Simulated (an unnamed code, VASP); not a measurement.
# PRhO4 (Imma): VASP beside the unnamed code, part 2 of 2

Wanted: the spread between two codes on one cell, functional and k mesh. The structure shown is the start of the unnamed-code relaxation below; VASP solves that cell, so the two are compared at the walk's first step.

VASP 6.6.1 and the unnamed code.

So far: The starting structure; the unnamed code: relaxation, PBEsol.

**3. VASP: single point, PBEsol, start cell**

Level of this step: PBEsol, no spin polarisation; plane waves and PAW (P, Rh_pv, O) (VASP).

The same cell, functional, mesh and smearing now go to VASP, with its own data sets.

Lines of VASP's logs that name or quote its potential files are left out.

Contents of INCAR:

```
SYSTEM = PRhO4
PREC = Accurate
ENCUT = 520
EDIFF = 1E-06
NELM = 120
ISMEAR = -1
SIGMA = 0.01
LREAL = Auto
ALGO = Normal
GGA = PS
NBANDS = 160
LASPH = .TRUE.
LORBIT = 11
LWAVE = .FALSE.
LCHARG = .FALSE.
ISIF = 2
GGA_COMPAT = .FALSE.
EFERMI = MIDGAP
KPAR = 4
```

Contents of POSCAR:

```
PRhO4
1.0
   -5.2047080000      6.5781210000      3.2039470000
    5.2047080000     -6.5781210000      3.2039470000
    5.2047080000      6.5781210000     -3.2039470000
P Rh O
6 6 24
Direct
    0.6740041363      0.0000000780      0.1740040583
    0.3259960197      0.5000000780      0.3259959417
    0.3259960197      0.0000000780      0.8259959417
    0.6740041363      0.5000000780      0.6740040583
    0.8302380626      0.0802380626      0.7500000000
    0.1697620934      0.9197620934      0.2500000000
    0.1185368532      0.5000000780      0.1185367752
    0.8814633028      0.0000000780      0.3814632248
    0.8814633028      0.5000000780      0.8814632248
    0.1185368532      0.0000000780      0.6185367752
    0.5000000780      0.0000000780      0.5000000000
    0.0000000780      0.0000000780      1.0000000000
    0.7842301736      0.9150429582      0.1439847641
    0.2710581941      0.6402454095      0.3560152359
    0.2157699824      0.3597547465      0.1308127846
    0.7289419619      0.0849571978      0.3691872154
    0.2157699824      0.0849571978      0.8560152359
    0.7289419619      0.3597547465      0.6439847641
    0.7842301736      0.6402454095      0.8691872154
    0.2710581941      0.9150429582      0.6308127846
    0.5779297899      0.2150688397      0.9139992657
    0.8010695740      0.6639305242      0.5860007343
    0.4220703661      0.3360696318      0.6371390498
    0.1989305820      0.7849313163      0.8628609502
    0.2017275766      0.0480970034      0.1536305732
    0.3944664302      0.0480970034      0.3463694268
    0.7982725794      0.9519031526      0.8463694268
    0.6055337258      0.9519031526      0.6536305732
    0.9760614017      0.1040512909      0.6279898892
    0.9760614017      0.3480715126      0.8720101108
    0.0239387543      0.6519286435      0.1279898892
    0.0239387543      0.8959488652      0.3720101108
    0.8010695740      0.2150688397      0.1371390498
    0.5779297899      0.6639305242      0.3628609502
    0.1989305820      0.3360696318      0.4139992657
    0.4220703661      0.7849313163      0.0860007343
```

Contents of KPOINTS:

```
Automatic mesh
0
Gamma
5 5 5
0 0 0
```

PAW data sets: P, Rh_pv and O (PBE family, release 64).

Command:

```console
> mpirun -np 4 vasp_std
```

Numbers of over 12 decimals in the logs are rounded to 6 here.

Log:

```text
[banner, memory and clock lines left out]
running    4 mpi-ranks, on    1 nodes
[...]
|                                                                             |
|               ----> ADVICE to this user running VASP <----                  |
|                                                                             |
|     You enforced a specific xc type in the INCAR file but a different       |
|     [... a line on the potential file left out ...]
|     I HOPE YOU KNOW WHAT YOU ARE DOING!                                     |
|                                                                             |

 LDA part: xc-table for (Slater+PW92), standard interpolation
 POSCAR, INCAR and KPOINTS ok, starting setup
[...]
entering main loop
       N       E                     dE             d eps       ncg     rms          rms(c)
DAV:   1     0.257869230700E+04    0.25787E+04   -0.15272E+05  9368   0.165E+03
DAV:   2    -0.100517464221E+03   -0.26792E+04   -0.25521E+04  9760   0.444E+02
DAV:   3    -0.297011146102E+03   -0.19649E+03   -0.19423E+03  9456   0.127E+02
DAV:   4    -0.301581330996E+03   -0.45702E+01   -0.45415E+01 10528   0.190E+01
[...]
DAV:  16    -0.265163650215E+03    0.40355E-06   -0.12904E-05  9584   0.126E-02    0.583E-03
DAV:  17    -0.265163652747E+03   -0.25318E-05   -0.32602E-06  7976   0.613E-03    0.236E-03
DAV:  18    -0.265163653005E+03   -0.25755E-06   -0.46075E-07  5616   0.244E-03
   1 F= -.26516365E+03 E0= -.26516365E+03  d E =-.543679E-22
```

From OUTCAR (step 3):

```text
  Total        1.2375623      1.9448331      1.8057274      0.0000000     -0.0000000      0.0000000
  in kB        4.5189142      7.1014883      6.5935489      0.0000000     -0.0000000      0.0000000
  external PRESSURE =       6.0713171 kB  Pullay stress =       0.0000000 kB

 POSITION                                       TOTAL-FORCE (eV/Angst)
 -----------------------------------------------------------------------------------
     -2.60235      5.57830      1.60197         0.000000      0.286005     -0.000000
      2.60235      0.99982      1.60197         0.000000     -0.286005     -0.000000
      2.60235      7.57794     -1.60197         0.000000     -0.286005     -0.000000
      2.60235      5.57830      1.60197         0.000000      0.286005     -0.000000
      0.00000      9.86718      0.51416         0.000000      0.000000      0.066826
      5.20471     -3.28906      2.68979         0.000000      0.000000     -0.066826
      2.60235     -1.72956      1.60197        -0.000000      0.170021     -0.000000
     -2.60235      8.30768      1.60197         0.000000     -0.170021     -0.000000
      2.60235      8.30768      1.60197         0.000000     -0.170021     -0.000000
      2.60235      4.84856     -1.60197        -0.000000      0.170021     -0.000000
      0.00000      6.57812      0.00000         0.000000      0.000000     -0.000000
      0.00000      0.00000      0.00000         0.000000      0.000000     -0.000000
      1.43024      0.08665      4.98306        -0.414027      0.479514      0.127698
      3.77447     -0.08665      1.77911         0.414027     -0.479514      0.127698
[...]
-----------------------------------------------------------------------------------
    total drift:                               -0.000098     -0.006515     -0.006736

  FREE ENERGIE OF THE ION-ELECTRON SYSTEM (eV)
  ---------------------------------------------------
  free  energy   TOTEN  =      -265.1636530048 eV

  energy  without entropy=     -265.1636530048  energy(sigma->0) =     -265.16365300

[... 3 further parts left out ...]
[key lines of the parts left out:]
E-fermi :   4.2037
```

This run has no spin polarisation, so a moment on Rh, if there is one, isn't seen.

**4. Differences**

Known differences besides the potentials themselves: the data sets hold 276 valence electrons in the unnamed code (on its default PAW (the set named soft_2) files) and 264 in VASP; the cutoff is 420 eV in the unnamed code and 520 eV in VASP (PREC = Accurate, projectors in real space); the unnamed code makes its cores anew for this functional, VASP keeps those of its PBE data sets. Total energies have different zeros and are not compared.

Forces on 10 of the 36 atoms, those with the largest forces and the largest differences (eV/Å; atoms numbered as in POSCAR):

```tsv
atom	unnamed code x, y, z	VASP x, y, z
P1	0.000, 0.376, 0.000	0.000, 0.286, 0.000
P2	0.000, -0.376, 0.000	0.000, -0.286, 0.000
P3	0.000, -0.376, 0.000	0.000, -0.286, 0.000
O21	0.123, 0.464, 0.717	0.104, 0.428, 0.729
O22	-0.123, -0.464, 0.717	-0.104, -0.428, 0.729
O23	0.123, -0.464, -0.717	0.104, -0.428, -0.729
O24	-0.123, 0.464, -0.717	-0.104, 0.428, -0.729
O34	-0.123, 0.464, 0.717	-0.104, 0.428, 0.729
O35	0.123, 0.464, -0.717	0.104, 0.428, -0.729
O36	-0.123, -0.464, -0.717	-0.104, -0.428, -0.729
```

The forces differ by 28 meV/Å r.m.s., which is 7.9 % of the r.m.s. force of 0.360 eV/Å (both taken over all components).

**5. Summary of results**

| Item | Value |
| --- | --- |
| r.m.s. force difference (single point, PBEsol, start cell) | 7.9 % of the r.m.s. force |

In words: The r.m.s. force difference is 7.9 % of the r.m.s. force (single point, PBEsol, start cell), beyond the 3 % picked in this series as the mark of a large difference. The data sets hold unlike numbers of valence electrons (276 in the unnamed code and 264 in VASP), so part of the differences may come from the potentials. What causes the difference of the single point, PBEsol, start cell pair stays open here. Such differences can come from data sets, numerical settings and the points named under the comparisons, not from the functional's error against experiment.

[Lines on the potential files, build, host, timing and source positions are cut from VASP's logs without a mark.]

[Logs are printed without paths, hosts, clocks, repeated set-up lines and the standing remarks that a program may print on its own settings, such as how far it seeks lower states.]

[Hosts, paths, dates, database ids (printed as entryN), source tags and the programs' standing remarks are cut or masked in the printed files.]

[VASP runs that did not converge can be left out without a line of their own.]
